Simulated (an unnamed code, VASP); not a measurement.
# TiO2 (amorphous TiO2 at 3.55 g/cm^3): VASP beside the unnamed code

Wanted: the spread between two codes on one cell, functional and k mesh. Of the first pair: The structure shown is the start of the unnamed-code relaxation below; VASP solves that cell, so the two are compared at the walk's first step.

Main program and level: unnamed code; plane waves, with VASP 6.6.1 beside it; PBE.

## (1) Starting point

The cell holds 84 atoms: 28 Ti and 56 O. Its edges and angles: a = 10.151 Å, b = 10.151 Å, c = 10.151 Å, α = 90.0°, β = 90.0°, γ = 90.0°. As first built, before any earlier steps moved the atoms or strained the cell (in the runner's words): 84 atoms (28 Ti, 56 O) placed at random at 3.55 g/cm^3, melted at 5000 K for 10 ps at fixed volume with the Morse and Coulomb pair potential with partial charges (Pedone, Malavasi, Menziani, Cormack and Segre, J. Phys. Chem. B 110, 11780 (2006)). Quenched from 5000 K to 300 K at 50 K/ps and fixed volume, held 5 ps, then minimised at fixed cell. The cell carries charge −1.

## (2) the unnamed code: relaxation, PBE

The unnamed code runs on its default PAW (the set named soft_2) files.

The two programs are compared at the cell with which this relaxation starts, whose forces are those of its first step.

Contents of input.yaml:

```yaml
crystal:
  lattice:
    - [10.1511, 0.0, 0.0]
    - [0.0, 10.1511, 0.0]
    - [0.0, 0.0, 10.1511]
  atoms:
    - { symbol: Ti, position: [0.32688, 0.137, 0.77775] }
    - { symbol: Ti, position: [0.76057, 0.58253, 0.95825] }
    - { symbol: Ti, position: [0.8381, 0.02311, 0.86958] }
    - { symbol: Ti, position: [0.97972, 0.33703, 0.87322] }
    - { symbol: Ti, position: [0.06286, 0.94085, 0.60323] }
    - { symbol: Ti, position: [0.20631, 0.10158, 0.34004] }
    - { symbol: Ti, position: [0.00784, 0.76834, 0.03339] }
    - { symbol: Ti, position: [0.7879, 0.75917, 0.72606] }
    - { symbol: Ti, position: [0.43073, 0.35409, 0.37667] }
    - { symbol: Ti, position: [0.30937, 0.81893, 0.73746] }
    - { symbol: Ti, position: [0.85374, 0.8931, 0.32118] }
    - { symbol: Ti, position: [0.85233, 0.29646, 0.56109] }
    - { symbol: Ti, position: [0.13731, 0.3218, 0.55758] }
    - { symbol: Ti, position: [0.94531, 0.47287, 0.22869] }
    - { symbol: Ti, position: [0.63448, 0.29524, 0.90187] }
    - { symbol: Ti, position: [0.5467, 0.58051, 0.16053] }
    - { symbol: Ti, position: [0.22994, 0.5619, 0.8452] }
    - { symbol: Ti, position: [0.53705, 0.81212, 0.46668] }
    - { symbol: Ti, position: [0.42839, 0.12342, 0.06371] }
    - { symbol: Ti, position: [0.24913, 0.37973, 0.1202] }
    - { symbol: Ti, position: [0.70843, 0.20757, 0.23553] }
    - { symbol: Ti, position: [0.61777, 0.05274, 0.59513] }
    - { symbol: Ti, position: [0.54671, 0.83223, 0.99855] }
    - { symbol: Ti, position: [0.09311, 0.09769, 0.03346] }
    - { symbol: Ti, position: [0.29865, 0.77515, 0.24324] }
    - { symbol: Ti, position: [0.52561, 0.53117, 0.6681] }
    - { symbol: Ti, position: [0.07382, 0.6599, 0.48974] }
    - { symbol: Ti, position: [0.75225, 0.59903, 0.44634] }
    - { symbol: O, position: [0.33012, 0.21369, 0.1899] }
    - { symbol: O, position: [0.46127, 0.11475, 0.66772] }
    - { symbol: O, position: [0.19026, 0.72819, 0.8694] }
    - { symbol: O, position: [0.81035, 0.3997, 0.90113] }
    - { symbol: O, position: [0.49793, 0.96453, 0.10685] }
    - { symbol: O, position: [0.23619, 0.27209, 0.71151] }
    - { symbol: O, position: [0.26926, 0.27071, 0.42685] }
    - { symbol: O, position: [0.1355, 0.49966, 0.56142] }
    - { symbol: O, position: [0.12648, 0.28761, 0.00389] }
    - { symbol: O, position: [0.66652, 0.54325, 0.29823] }
    - { symbol: O, position: [0.91945, 0.57082, 0.08216] }
    - { symbol: O, position: [0.21878, 0.98415, 0.72657] }
    - { symbol: O, position: [0.07966, 0.09618, 0.21259] }
    - { symbol: O, position: [0.61484, 0.2014, 0.08041] }
    - { symbol: O, position: [0.66791, 0.63409, 0.80286] }
    - { symbol: O, position: [0.71633, 0.1584, 0.81415] }
    - { symbol: O, position: [0.78599, 0.05149, 0.26795] }
    - { symbol: O, position: [0.30046, 0.48869, 0.99185] }
    - { symbol: O, position: [0.60977, 0.65584, 0.55776] }
    - { symbol: O, position: [0.75234, 0.44196, 0.5458] }
    - { symbol: O, position: [0.93199, 0.58797, 0.37186] }
    - { symbol: O, position: [0.55317, 0.99252, 0.44232] }
    - { symbol: O, position: [0.5713, 0.38796, 0.76465] }
    - { symbol: O, position: [0.44292, 0.85898, 0.854] }
    - { symbol: O, position: [0.44853, 0.21781, 0.90779] }
    - { symbol: O, position: [0.67066, 0.89198, 0.65241] }
    - { symbol: O, position: [0.46252, 0.72885, 0.32744] }
    - { symbol: O, position: [0.00782, 0.94204, 0.96904] }
    - { symbol: O, position: [0.71361, 0.91557, 0.92793] }
    - { symbol: O, position: [0.19727, 0.68736, 0.36882] }
    - { symbol: O, position: [0.88623, 0.71289, 0.8825] }
    - { symbol: O, position: [0.45574, 0.44596, 0.52291] }
    - { symbol: O, position: [0.61039, 0.46903, 0.02923] }
    - { symbol: O, position: [0.16233, 0.76026, 0.12138] }
    - { symbol: O, position: [0.93161, 0.16481, 0.95433] }
    - { symbol: O, position: [0.978, 0.28018, 0.69638] }
    - { symbol: O, position: [0.06634, 0.48643, 0.83783] }
    - { symbol: O, position: [0.91699, 0.94623, 0.71852] }
    - { symbol: O, position: [0.8776, 0.67993, 0.59981] }
    - { symbol: O, position: [0.76322, 0.14684, 0.53621] }
    - { symbol: O, position: [0.2871, 0.94821, 0.30401] }
    - { symbol: O, position: [0.98722, 0.31125, 0.44588] }
    - { symbol: O, position: [0.67098, 0.70191, 0.07211] }
    - { symbol: O, position: [0.72589, 0.78837, 0.3877] }
    - { symbol: O, position: [0.13845, 0.77517, 0.62056] }
    - { symbol: O, position: [0.42599, 0.71128, 0.09087] }
    - { symbol: O, position: [0.83774, 0.32969, 0.21418] }
    - { symbol: O, position: [0.12173, 0.44091, 0.22407] }
    - { symbol: O, position: [0.26692, 0.06806, 0.97173] }
    - { symbol: O, position: [0.57665, 0.2556, 0.35059] }
    - { symbol: O, position: [0.37171, 0.60255, 0.7322] }
    - { symbol: O, position: [0.90827, 0.81719, 0.17306] }
    - { symbol: O, position: [0.40327, 0.46084, 0.23007] }
    - { symbol: O, position: [0.39992, 0.82161, 0.58453] }
    - { symbol: O, position: [0.9867, 0.87142, 0.44681] }
    - { symbol: O, position: [0.12303, 0.08529, 0.50151] }
total_charge: -1
kpoints:
  mp_grid: { grid: [1, 1, 1] }
hamiltonian:
  xc: pbe
scf:
  occupations: { method: fermi_dirac, width: 0.01 }
  lower_state_search: "off"
output:
  forces: true
magnetization:
  spin_polarized: true
  initial_magnetization: 1
relax:
  f_tol: 0.05
  max_steps: 90
```

Started as:

```console
> dft run input.yaml --threads 4 --pin off --max-ram 8192MiB --backend cpu --events-out ev --progress --plain --runs-dir out
```

Numbers of over 12 decimals in the logs are rounded to 6 here.

What it wrote:

```text
Engine: dft, aarch64-unknown-linux-gnu
Pseudopotentials: kind: paw
Pseudopotential: Ti, paw, valence charge 12, recommended cutoff 420 eV (normal), Ti.paw
Pseudopotential: O, paw, valence charge 6, recommended cutoff 420 eV (normal), O.paw
Functional definition: PBE
  parameter kappa = 0.804
  parameter beta = 0.066725
  exchange = pbe_x(kappa = kappa, mu = beta*pi^2/3)
  correlation = pbe_c(beta = beta)
Crystal: 84 atoms, lattice volume = 1046.018 Å³
Basis set: ecut = 420 eV, 20341 PW (Γ), exchange–correlation on 144×144×144 points (8 copies of the dense FFT grid, shifted against one another)
Bands: 421, of which v1, the nominal top of the filled ones, is band 337 counted from 1 (336 counted from 0)
Symmetry: 1 space group operations
Space group: P1 (ITA 1), of the structure as read, at distance tolerance 1.0e-4 Å
Magnetic group: BNS 1.1 (UNI 1), of the structure as read, at distance tolerance 1.0e-4 Å
k-points: 1
Non-local potential: Ti, projectors of the file, l = 0: 3, l = 1: 2, l = 2: 3, l = 3: 1
Non-local potential: O, projectors of the file, l = 0: 2, l = 1: 2, l = 2: 1
PAW form: soft (Blöchl's): semilocal exchange-correlation on the pseudo side does not see the compensation charge
PAW one-centre angular grid: Ti, 590 points (default); XC on 64 Gauss nodes
PAW one-centre angular grid: O, 110 points (default); XC on 64 Gauss nodes
Initial density: superposition of atomic densities (chi_scale 0.1, normalization cell, long waves kept (reshape's long-wave potential 0.19 eV rms))
Starting moments: Σ|m| = 1 μB on 84 of 84 sites
Initial wavefunctions: pseudopotential atomic-orbital guess
Functional: x = pbe(κ = 0.804, μ = 0.219515), c = pbe(β = 0.066725)
SCF iter   1: F=—  HF=-101875.361151 eV  |F-HF|=—  |Δ(HF+E_count)|=         —  Δρ=2.96e-2 (↑2.96e-2 ↓2.95e-2)  dr2=4.37e1  dr2_m=9.83e-2  M=1.000 μB ∫|m|=1.044 μB  β_m=1.00  ethr=3.10e-3  ⟨swp⟩=4.0  Hψ=2986  notcnv=0  defer=42
preconditioner: auto → Resta (q_TF=auto, 2.535 Å⁻¹)  ε∞=7.3  [insulator: Δε(μ)=0.093 eV  Ē_g=9.684 eV  σ=0.010 eV  W_gap=0.98  n_scr=256 (ndim 8)  ℏωp=24.3 eV  f_vac=0.006  D(μ)=1.91/eV (n_scr^D=0)  ε∞_Penn≈7.3]
spin=Collinear: Resta preconditioning applied to the charge; magnetization (m = ρ↑ − ρ↓) channel mixes plain (no charge-response kernel on spin).
SCF iter   2: F=—  HF=-101870.026460 eV  |F-HF|=—  |Δ(HF+E_count)|=         —  Δρ=2.09e-2 (↑2.09e-2 ↓2.06e-2)  dr2=2.16e1  dr2_m=6.12e-2  M=0.914 μB ∫|m|=1.127 μB  β_m=0.30  ethr=3.10e-3  ⟨swp⟩=2.5  Hψ=1236  notcnv=0  defer=127
Mixer restart at iter 2: flushing history
SCF iter   3: F=—  HF=-101867.964735 eV  |F-HF|=—  |Δ(HF+E_count)|=    2.06e0  Δρ=1.56e-2 (↑1.56e-2 ↓1.56e-2)  dr2=1.23e1  dr2_m=1.19e-2  M=0.978 μB ∫|m|=1.146 μB  β_m=0.30  ethr=3.10e-3  ⟨swp⟩=2.5  Hψ=755  notcnv=0  defer=127
SCF iter   4: F=—  HF=-101866.109021 eV  |F-HF|=—  |Δ(HF+E_count)|=    1.86e0  Δρ=9.20e-3 (↑9.20e-3 ↓6.08e-3)  dr2=2.91e0  dr2_m=8.81e-2  M=0.947 μB ∫|m|=1.110 μB  β_m=0.30  ethr=1.82e-3  ⟨swp⟩=2.0  Hψ=1334  notcnv=0  defer=114
SCF iter   5: F=—  HF=-101866.045684 eV  |F-HF|=—  |Δ(HF+E_count)|=   6.33e-2  Δρ=5.62e-3 (↑5.62e-3 ↓4.37e-3)  dr2=8.56e-1  dr2_m=3.48e-2  M=0.954 μB ∫|m|=1.127 μB  β_m=0.30  ethr=4.32e-4  ⟨swp⟩=3.0  Hψ=1769  notcnv=0  defer=119
SCF iter   6: F=—  HF=-101866.107985 eV  |F-HF|=—  |Δ(HF+E_count)|=   6.23e-2  Δρ=3.24e-3 (↑3.24e-3 ↓3.06e-3)  dr2=3.85e-1  dr2_m=5.82e-3  M=0.988 μB ∫|m|=1.176 μB  β_m=0.30  ethr=1.27e-4  ⟨swp⟩=5.5  Hψ=820  notcnv=0  defer=119
SCF iter   7: F=—  HF=-101866.207617 eV  |F-HF|=—  |Δ(HF+E_count)|=   9.96e-2  Δρ=1.99e-3 (↑1.99e-3 ↓1.85e-3)  dr2=1.50e-1  dr2_m=2.64e-3  M=0.996 μB ∫|m|=1.199 μB  β_m=0.30  ethr=5.72e-5  ⟨swp⟩=4.0  Hψ=1252  notcnv=0  defer=114
Mixer restart at iter 7: flushing history
spin-set hold released at iteration 7 (site moments contracting): the magnetisation degrees of freedom join the quasi-Newton model from the next iteration; the mixer history was flushed
SCF iter   8: F=—  HF=-101866.235785 eV  |F-HF|=—  |Δ(HF+E_count)|=   2.82e-2  Δρ=1.53e-3 (↑1.53e-3 ↓1.33e-3)  dr2=7.16e-2  dr2_m=3.95e-3  M=0.997 μB ∫|m|=1.216 μB  β_m=0.41  ethr=2.23e-5  ⟨swp⟩=3.5  Hψ=928  notcnv=0  defer=114
SCF iter   9: F=—  HF=-101866.266674 eV  |F-HF|=—  |Δ(HF+E_count)|=   3.09e-2  Δρ=9.68e-4 (↑9.58e-4 ↓9.68e-4)  dr2=4.03e-2  dr2_m=1.18e-3  M=0.998 μB ∫|m|=1.236 μB  β_m=0.41  ethr=1.06e-5  ⟨swp⟩=4.0  Hψ=799  notcnv=0  defer=114
SCF iter  10: F=—  HF=-101866.303281 eV  |F-HF|=—  |Δ(HF+E_count)|=   3.66e-2  Δρ=6.23e-4 (↑6.23e-4 ↓5.27e-4)  dr2=1.88e-2  dr2_m=3.61e-4  M=0.999 μB ∫|m|=1.265 μB  β_m=0.56  ethr=5.99e-6  ⟨swp⟩=2.0  Hψ=1194  notcnv=0  defer=114
SCF iter  11: F=—  HF=-101866.319962 eV  |F-HF|=—  |Δ(HF+E_count)|=   1.67e-2  Δρ=4.44e-4 (↑4.44e-4 ↓2.23e-4)  dr2=7.01e-3  dr2_m=2.51e-4  M=0.999 μB ∫|m|=1.294 μB  β_m=0.54  ethr=2.80e-6  ⟨swp⟩=3.0  Hψ=1132  notcnv=0  defer=114
[...]
atom  53  O      0.00766716     0.00471199     0.00848272
  atom  54  O     -0.00489482     0.01020762    -0.01311055
  atom  55  O     -0.00160629    -0.00589698    -0.00354522
  atom  56  O      0.00361880     0.00364542    -0.00350131
  atom  57  O     -0.00805832    -0.00586751     0.01403316
  atom  58  O     -0.01219138    -0.00409440     0.00839556
  atom  59  O      0.00021030    -0.00302151     0.00862297
  atom  60  O     -0.00659797    -0.00012474    -0.00321733
  atom  61  O      0.00830529     0.00299143    -0.00161211
  atom  62  O      0.00635075    -0.00130114     0.00042159
  atom  63  O     -0.00775398     0.00677140     0.00142535
  atom  64  O     -0.00603282     0.00153461     0.00269464
  atom  65  O     -0.00547439    -0.00500416     0.00380947
  atom  66  O      0.00662481    -0.00220700    -0.01165795
  atom  67  O      0.01613738    -0.00554949    -0.01756472
  atom  68  O     -0.00606312    -0.00387861     0.00397577
  atom  69  O     -0.01034789     0.01146698    -0.00326135
  atom  70  O      0.00897013     0.01353909     0.00082805
  atom  71  O     -0.00799335    -0.00137761    -0.00248902
  atom  72  O      0.02620297     0.01471991    -0.00965103
  atom  73  O     -0.00008506    -0.01287476    -0.00381397
  atom  74  O      0.00617109     0.00354577     0.00576132
  atom  75  O     -0.00383115     0.00046689    -0.00280494
  atom  76  O     -0.00475226     0.00343890    -0.00005289
  atom  77  O     -0.00678441    -0.00176584     0.00903085
  atom  78  O      0.00131726     0.00243146    -0.00227434
  atom  79  O      0.00303170     0.00119480    -0.00370402
  atom  80  O     -0.00732362     0.00921412     0.02954171
  atom  81  O      0.00268126     0.00363382     0.00643951
  atom  82  O     -0.01098754    -0.00303109     0.00840444
  atom  83  O     -0.01628399    -0.01023852    -0.00901336
  atom  84  O      0.00743270     0.00532508     0.00065126
  max |Σ_I F_I| component: 5.77e-5 eV/Å
--- Relaxed structure (11 steps of the walk, 8 accepted, 0 SCFs on fresh bases) ---
  F+E_penalty+E_count = -101866.38938027 eV   max|allowed force component| = 3.963e-2 eV/Å
  atoms:
    - { symbol: Ti, position: [0.327494, 0.134330, 0.779178] }
    - { symbol: Ti, position: [0.761595, 0.582710, 0.958201] }
    - { symbol: Ti, position: [0.838108, 0.023060, 0.871490] }
    - { symbol: Ti, position: [0.978835, 0.334423, 0.874114] }
    - { symbol: Ti, position: [0.061058, 0.944099, 0.602781] }
    - { symbol: Ti, position: [0.209091, 0.103464, 0.341114] }
    - { symbol: Ti, position: [0.0087836, 0.767612, 0.034721] }
    - { symbol: Ti, position: [0.789790, 0.759940, 0.725851] }
    - { symbol: Ti, position: [0.432175, 0.357898, 0.375013] }
    - { symbol: Ti, position: [0.308619, 0.817278, 0.735837] }
    - { symbol: Ti, position: [0.850458, 0.897311, 0.319715] }
    - { symbol: Ti, position: [0.850010, 0.298649, 0.564639] }
    - { symbol: Ti, position: [0.137177, 0.305385, 0.556345] }
    - { symbol: Ti, position: [0.947085, 0.473991, 0.228692] }
    - { symbol: Ti, position: [0.634482, 0.295779, 0.901754] }
    - { symbol: Ti, position: [0.546337, 0.582300, 0.159140] }
    - { symbol: Ti, position: [0.228920, 0.557485, 0.838719] }
    - { symbol: Ti, position: [0.536589, 0.811871, 0.464560] }
    - { symbol: Ti, position: [0.428559, 0.122296, 0.063174] }
    - { symbol: Ti, position: [0.249643, 0.378923, 0.117716] }
    - { symbol: Ti, position: [0.708255, 0.211749, 0.234013] }
    - { symbol: Ti, position: [0.617349, 0.052456, 0.594598] }
    - { symbol: Ti, position: [0.545350, 0.830797, 0.997757] }
    - { symbol: Ti, position: [0.092921, 0.097342, 0.035248] }
    - { symbol: Ti, position: [0.292997, 0.771305, 0.250303] }
    - { symbol: Ti, position: [0.529072, 0.531884, 0.666876] }
    - { symbol: Ti, position: [0.073720, 0.646340, 0.499840] }
    - { symbol: Ti, position: [0.752429, 0.600179, 0.445141] }
    - { symbol: O, position: [0.331159, 0.212427, 0.188573] }
    - { symbol: O, position: [0.461514, 0.114025, 0.667114] }
    - { symbol: O, position: [0.190790, 0.724297, 0.864322] }
    - { symbol: O, position: [0.809561, 0.399982, 0.902149] }
    - { symbol: O, position: [0.498682, 0.963703, 0.106480] }
    - { symbol: O, position: [0.236041, 0.268806, 0.714911] }
    - { symbol: O, position: [0.273928, 0.272746, 0.423639] }
    - { symbol: O, position: [0.135967, 0.495265, 0.567698] }
    - { symbol: O, position: [0.126941, 0.285982, 0.00277741] }
    - { symbol: O, position: [0.666310, 0.542804, 0.299077] }
    - { symbol: O, position: [0.921327, 0.572725, 0.082247] }
    - { symbol: O, position: [0.219847, 0.982708, 0.727520] }
    - { symbol: O, position: [0.081280, 0.098304, 0.214392] }
    - { symbol: O, position: [0.613988, 0.203244, 0.080127] }
    - { symbol: O, position: [0.669307, 0.635014, 0.802169] }
    - { symbol: O, position: [0.716508, 0.158833, 0.815330] }
    - { symbol: O, position: [0.782412, 0.054160, 0.263177] }
    - { symbol: O, position: [0.298926, 0.487192, 0.986775] }
    - { symbol: O, position: [0.611809, 0.659303, 0.557908] }
    - { symbol: O, position: [0.750416, 0.445227, 0.549443] }
    - { symbol: O, position: [0.932351, 0.586450, 0.373598] }
    - { symbol: O, position: [0.553678, 0.992044, 0.440893] }
    - { symbol: O, position: [0.571063, 0.387893, 0.764298] }
    - { symbol: O, position: [0.442027, 0.859057, 0.852447] }
[...]
- { symbol: O, position: [0.267255, 0.066806, 0.972313] }
    - { symbol: O, position: [0.577680, 0.257817, 0.350100] }
    - { symbol: O, position: [0.374522, 0.601707, 0.730527] }
    - { symbol: O, position: [0.911726, 0.818902, 0.175396] }
    - { symbol: O, position: [0.403329, 0.461807, 0.226589] }
    - { symbol: O, position: [0.399975, 0.820762, 0.582479] }
    - { symbol: O, position: [0.978438, 0.894062, 0.447421] }
    - { symbol: O, position: [0.127188, 0.093948, 0.507158] }
```

Elapsed: 5.8 min, on 4 threads of Arm Neoverse V1, shared host; peak memory 2.5 GiB.

The column dr2 measures how far the density is from self-consistency, as an energy; F and HF (Harris–Foulkes) agree once it is small.

(Part 1 of 2 ends here.)

[Lines on the potential files, build, host, timing and source positions are cut from VASP's logs without a mark.]

[Logs are printed without paths, hosts, clocks, repeated set-up lines and the standing remarks that a program may print on its own settings, such as how far it seeks lower states.]

[Hosts, paths, dates, database ids (printed as entryN), source tags and the programs' standing remarks are cut or masked in the printed files.]

[VASP runs that did not converge can be left out without a line of their own.]
